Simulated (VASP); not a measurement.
# Bi2S2O (P4/nmm) in VASP: further runs

Runs on Bi2S2O. Level: PBEsol. Tasks: single point.

All numbers are computed with VASP 6.6.1; they aren't measurements. Logs are shortened: lines on timing, memory, paths and dates and some standing lists are left out, and cuts for length are marked.

## Step 1: The cell of the first run

It takes space group P4/nmm (No. 129, tetragonal). Conventional cell: a = 3.843 Å, b = 3.843 Å, c = 12.783 Å, α = 90.00°, β = 90.00°, γ = 90.00°. Within 3.2 Å of Bi (site symmetry 4mm) lie 6 S at 2.45 to 3.06 Å. Within 3.0 Å of Bi (site symmetry 4mm) lie 4 O at 2.30 Å and 4 S at 2.94 Å. S (site symmetry 4mm) has 6 Bi at 2.72 to 3.63 Å and 12 S at 3.70 to 4.05 Å within 4.1 Å. S (site symmetry 4mm) has 5 Bi at 2.45 to 2.94 Å and 4 O at 3.06 Å within 3.2 Å. O (site symmetry -4m2) has 4 Bi at 2.30 Å and 4 O at 2.72 Å and 4 S at 3.06 Å within 3.1 Å.

## Step 2: Single point, PBEsol (18.88 Å³/atom)

The input, INCAR:

```
SYSTEM = Bi2S2O
ALGO = Normal ; EDIFF = 1E-6
ENCUT = 520 ; GGA = PS
ISIF = 2 ; ISMEAR = 0
LASPH = .True. ; LCHARG = .False.
LREAL = .False. ; LWAVE = .False.
NBANDS = 59 ; NELM = 100
PREC = Accurate ; SIGMA = 0.02
```

The input, KPOINTS:

```
k-points
0
Gamma
  8 8 2
  0 0 0
```

The input, POSCAR:

```
Bi2S2O
1.0
    3.8429933278      0.0000000000      0.0000000000
    0.0000000000      3.8429933278      0.0000000000
    0.0000000000      0.0000000000     12.7826708592
Bi S O
4 4 2
Direct
    0.0000000000      0.5000000000      0.8778131055
    0.5000000000      0.0000000000      0.1221868945
    0.5000000000      0.0000000000      0.5987545907
    0.0000000000      0.5000000000      0.4012454093
    0.5000000000      0.0000000000      0.8824125237
    0.0000000000      0.5000000000      0.1175874763
    0.0000000000      0.5000000000      0.6859846875
    0.5000000000      0.0000000000      0.3140153125
    0.0000000000      0.0000000000      0.5000000000
    0.5000000000      0.5000000000      0.5000000000
```

Potentials or basis: VASP PAW PBE potentials, release 64 (Bi_d, S, O).

The run is started by

```sh
$ cat potpaw_PBE.64/Bi_d/POTCAR potpaw_PBE.64/S/POTCAR potpaw_PBE.64/O/POTCAR > POTCAR
$ mpirun -np 1 vasp_std > vasp.out
```

OUTCAR:

```text
SYSTEM = Bi2S2O
   EDIFF = 1E-6
   ENCUT = 520
   GGA = PS
   ISIF = 2
   ISMEAR = 0
   LASPH = .True.
   LREAL = .False.
   NELM = 100
   PREC = Accurate

 ion  position               nearest neighbor table
   1  0.000  0.500  0.878-   7 2.45   5 2.72   5 2.72   5 2.72   5 2.72   6 3.06
   2  0.500  0.000  0.122-   8 2.45   6 2.72   6 2.72   6 2.72   6 2.72   5 3.06
   3  0.500  0.000  0.599-   9 2.30  10 2.30  10 2.30   9 2.30   7 2.94   7 2.94   7 2.94   7 2.94
                             4 3.71   4 3.71   4 3.71   4 3.71
   4  0.000  0.500  0.401-   9 2.30  10 2.30   9 2.30  10 2.30   8 2.94   8 2.94   8 2.94   8 2.94
                             3 3.71   3 3.71   3 3.71   3 3.71
   5  0.500  0.000  0.882-   1 2.72   1 2.72   1 2.72   1 2.72   2 3.06
   6  0.000  0.500  0.118-   2 2.72   2 2.72   2 2.72   2 2.72   1 3.06
   7  0.000  0.500  0.686-   1 2.45   3 2.94   3 2.94   3 2.94   3 2.94
   8  0.500  0.000  0.314-   2 2.45   4 2.94   4 2.94   4 2.94   4 2.94
   9  0.000  0.000  0.500-   3 2.30   4 2.30   4 2.30   3 2.30
  10  0.500  0.500  0.500-   3 2.30   4 2.30   3 2.30   4 2.30

  LATTYP: Found a simple tetragonal cell.
 ALAT       =     3.8429933278
 C/A-ratio  =     3.3262277004

  Lattice vectors:

 A1 = (   3.8429933278,   0.0000000000,   0.0000000000)
 A2 = (   0.0000000000,   3.8429933278,   0.0000000000)
 A3 = (   0.0000000000,   0.0000000000,  12.7826708592)

Analysis of symmetry for initial positions (statically):
=====================================================================
 Subroutine PRICEL returns:
 Original cell was already a primitive cell.

 Routine SETGRP: Setting up the symmetry group for a
 simple tetragonal supercell.

 Subroutine GETGRP returns: Found 16 space group operations
 (whereof  8 operations were pure point group operations)
 out of a pool of 16 trial point group operations.

The static configuration has the point symmetry D_2d.
 The point group associated with its full space group is D_4h.

Analysis of symmetry for dynamics (positions and initial velocities):
=====================================================================
 Subroutine PRICEL returns:
 Original cell was already a primitive cell.

 Routine SETGRP: Setting up the symmetry group for a
 simple tetragonal supercell.

 Subroutine GETGRP returns: Found 16 space group operations
 (whereof  8 operations were pure point group operations)
 out of a pool of 16 trial point group operations.

The dynamic configuration has the point symmetry D_2d.
[... 126 lines left out ...]
   PSTRESS=    0.0 pullay stress
   NELECT =      96.0000    total number of electrons
   NUPDOWN=      -1.0000    fix difference up-down
   EMIN   =  10.00;   EMAX   =-10.00  energy-range for DOS
   EFERMI =   0.00;   METHOD = LEGACY
   ISMEAR =     0;   SIGMA  =   0.02  broadening in eV -4-tet -1-fermi 0-gaus
   EFERMI_NEDOS =   21; number of points for ismear=-14 and -15
   IALGO  =     38    algorithm
   IMIX   =      4    mixing-type and parameters
     AMIX     =   0.40;   BMIX     =  1.00
     AMIX_MAG =   1.60;   BMIX_MAG =  1.00
  volume/ion in A,a.u.               =      18.88       127.40
  Fermi-wavevector in a.u.,A,eV,Ry     =   1.306707  2.469319 23.231726  1.707484
  Thomas-Fermi vector in A             =   2.437491
   LORBIT       =      0    0 simple, 1 ext, 2 COOP (PROOUT), +10 PAW based schemes
   GGA     = PS    functional components
   LHFCALC =     F    Hartree Fock is set to
   AEXX    =    0.0000 exact exchange contribution
   IVDW    =     0    specifies the selected vdW correction
   LEPSILON=     F    determine dielectric tensor
   LRPA    =     F    only Hartree local field effects (RPA)
 non-spin polarized calculation
 Gauss-broadening in eV      SIGMA  =   0.02
  energy-cutoff  :      520.00
  volume of cell :      188.78
 maximum number of plane-waves:      5112
 NGX is ok and might be reduce to    30
   NGX = 15   NGY = 15   NGZ = 47

 number of electron      95.9999986 magnetization

 Free energy of the ion-electron system (eV)
  ---------------------------------------------------
  ext. energy  EPLUGINS =         0.00000000
  ---------------------------------------------------
  free energy    TOTEN  =       -51.46237172 eV

  energy without entropy =      -51.46237172  energy(sigma->0) =      -51.46237172

 E-fermi :   7.7515     XC(G=0): -10.9740

 val. band max:        7.6314994137   @ k =   0.3750   0.0000   0.0000
 cond. band min:       8.4140597330   @ k =   0.5000   0.0000   0.5000
 fundamental gap:      0.7825603193
 Fermi energy:         7.7514931954

 k-point     1 :       0.0000    0.0000    0.0000
  band No.  band energies     occupation
      1     -15.4433      2.00000
      2     -15.4378      2.00000
      3     -15.4020      2.00000
      4     -15.3973      2.00000
      5     -15.3972      2.00000
      6     -15.3769      2.00000
[... 1477 lines left out ...]
     58      12.2393      0.00000
     59      13.4482      0.00000

 [... further k-points ...]

------------------------ aborting loop because EDIFF is reached ----------------------------------------

  FORCE on cell =-STRESS in cart. coord.  units (eV):
  Direction    XX          YY          ZZ          XY          YZ          ZX
  --------------------------------------------------------------------------------------
  -------------------------------------------------------------------------------------
  Total       12.5551876     12.5551876     12.4757495      0.0000000      0.0000000      0.0000000
  in kB      106.5547766    106.5547766    105.8805922      0.0000000      0.0000000      0.0000000
  external PRESSURE =     106.3300485 kB  Pullay stress =       0.0000000 kB

 VOLUME and BASIS-vectors are now :
 -----------------------------------------------------------------------------
  energy-cutoff  :      520.00
  volume of cell :      188.78
      direct lattice vectors                 reciprocal lattice vectors
     3.842993328  0.000000000  0.000000000     0.260213827  0.000000000  0.000000000
     0.000000000  3.842993328  0.000000000     0.000000000  0.260213827  0.000000000
     0.000000000  0.000000000 12.782670859     0.000000000  0.000000000  0.078230912

 POSITION                                       TOTAL-FORCE (eV/Angst)
 -----------------------------------------------------------------------------------
      0.00000      1.92150     11.22080         0.000000     -0.000000     -0.004989
      1.92150      0.00000      1.56187        -0.000000     -0.000000      0.004989
      1.92150      0.00000      7.65368         0.000000     -0.000000      0.054400
      0.00000      1.92150      5.12899         0.000000     -0.000000     -0.054400
      1.92150      0.00000     11.27959        -0.000000     -0.000000     -0.004916
      0.00000      1.92150      1.50308         0.000000     -0.000000      0.004916
      0.00000      1.92150      8.76872         0.000000      0.000000      0.006616
      1.92150      0.00000      4.01395         0.000000     -0.000000     -0.006616
      0.00000      0.00000      6.39134         0.000000      0.000000      0.000000
      1.92150      1.92150      6.39134        -0.000000      0.000000      0.000000
 -----------------------------------------------------------------------------------
    total drift:                                0.000000     -0.000000      0.000000

  FREE ENERGIE OF THE ION-ELECTRON SYSTEM (eV)
  ---------------------------------------------------
  free  energy   TOTEN  =       -51.4623717158 eV

  energy  without entropy=      -51.4623717158  energy(sigma->0) =      -51.46237172
```

Wall time 5.4 min (1 thread of Intel Xeon Platinum 8488C (Sapphire Rapids), shared host); peak memory 0.42 GiB.

Results:

```yaml
Free_energy: -51.4624 eV
Pressure: 10.6 GPa
Largest_force: 0.054 eV/Å
Band_gap_on_the_k_mesh: 0.78 eV (least direct gap 1.07 eV)
```

Forces on the atoms (eV/Å):
```
Bi   0.000  0.000 -0.005
Bi   0.000  0.000  0.005
Bi   0.000  0.000  0.054
Bi   0.000  0.000 -0.054
S    0.000  0.000 -0.005
S    0.000  0.000  0.005
S    0.000  0.000  0.007
S    0.000  0.000 -0.007
O    0.000  0.000  0.000
O    0.000  0.000  0.000
```

Levels at points of the mesh, in eV from the valence-band top:
```tsv
k point	band 46	band 47	band 48	band 49	band 50	band 51
(0.00, 0.00, 0.00)	-1.17	-1.17	-0.62	1.40	2.75	3.22
(0.50, 0.00, 0.00)	-0.60	-0.34	-0.34	0.79	0.79	1.06
(0.50, 0.50, 0.00)	-1.59	-1.32	-1.32	3.32	3.32	4.21
(0.00, 0.00, 0.50)	-1.14	-1.14	-0.78	1.77	2.65	3.23
(0.50, 0.00, 0.50)	-0.67	-0.29	-0.29	0.78	0.78	1.05
(0.50, 0.50, 0.50)	-1.32	-1.14	-1.14	3.81	3.81	3.82
```

Caveat: the cell stands under pressure; the PAW data sets were made with another functional, which shifts forces and pressure a little; spin-orbit coupling is left out, which moves the levels of the heavy elements. A k mesh can miss the band edges.

## Step 3: Single point, PBEsol (19.52 Å³/atom)

This run uses another cell than the first one, of 19.52 Å³/atom.

The input, INCAR:

```
PREC = Accurate ; ENCUT = 520
EDIFF = 1E-6 ; ISMEAR = 0
SIGMA = 0.02 ; LREAL = F
LASPH = T ; NELM = 60
ALGO = Normal ; ISIF = 2
LWAVE = F ; LCHARG = F
GGA = PS ; NBANDS = 59
```

The input, KPOINTS:

```
Automatic mesh
0
Gamma
  8 8 2
```

The input, POSCAR:

```
Bi2S2O
1.0
    3.8662506350      0.0000000000      0.0000000000
    0.0000000000      3.8662506350      0.0000000000
    0.0000000000      0.0000000000     13.0598917977
Bi S O
4 4 2
Direct
    0.0000000000      0.5000000000      0.8748498952
    0.5000000000      0.0000000000      0.1251501048
    0.5000000000      0.0000000000      0.5966624293
    0.0000000000      0.5000000000      0.4033375707
    0.5000000000      0.0000000000      0.8875825875
    0.0000000000      0.5000000000      0.1124174125
    0.0000000000      0.5000000000      0.6859451418
    0.5000000000      0.0000000000      0.3140548582
    0.0000000000      0.0000000000      0.5000000000
    0.5000000000      0.5000000000      0.5000000000
```

Potentials or basis: VASP PAW PBE potentials, release 64 (Bi_d, S, O).

The run is started by

```sh
$ cat potpaw_PBE.64/Bi_d/POTCAR potpaw_PBE.64/S/POTCAR potpaw_PBE.64/O/POTCAR > POTCAR
$ mpirun -np 1 vasp_std > vasp.out
```

It took 4.6 min on 1 thread of Intel Xeon Platinum 8488C (Sapphire Rapids), shared host; peak memory 0.43 GiB.

It converged, with:

| Property | Result |
| --- | --- |
| Free energy | -51.8243 eV |
| Pressure | 7.4 GPa |
| Largest force | 0.043 eV/Å |
| Band gap on the k mesh | 0.87 eV (least direct gap 0.97 eV) |

Forces on the atoms (eV/Å):
```
Bi   0.000  0.000 -0.003
Bi   0.000  0.000  0.003
Bi   0.000  0.000  0.043
Bi   0.000  0.000 -0.043
S    0.000  0.000 -0.004
S    0.000  0.000  0.004
S    0.000  0.000  0.015
S    0.000  0.000 -0.015
O    0.000  0.000  0.000
O    0.000  0.000  0.000
```

Levels at points of the mesh, in eV from the valence-band top:
| k point | band 46 | band 47 | band 48 | band 49 | band 50 | band 51 |
| --- | --- | --- | --- | --- | --- | --- |
| (0.00, 0.00, 0.00) | -1.01 | -1.01 | -0.67 | 1.53 | 2.65 | 3.51 |
| (0.50, 0.00, 0.00) | -0.46 | -0.12 | -0.12 | 0.88 | 0.88 | 1.23 |
| (0.50, 0.50, 0.00) | -1.42 | -1.24 | -1.24 | 3.33 | 3.33 | 4.25 |
| (0.00, 0.00, 0.50) | -0.99 | -0.99 | -0.79 | 1.77 | 2.66 | 3.52 |
| (0.50, 0.00, 0.50) | -0.51 | -0.10 | -0.10 | 0.87 | 0.87 | 1.23 |
| (0.50, 0.50, 0.50) | -1.24 | -1.07 | -1.07 | 3.70 | 3.70 | 3.88 |

Caveat: the cell stands under pressure; the PAW data sets were made with another functional, which shifts forces and pressure a little; spin-orbit coupling is left out, which moves the levels of the heavy elements. A k mesh can miss the band edges.
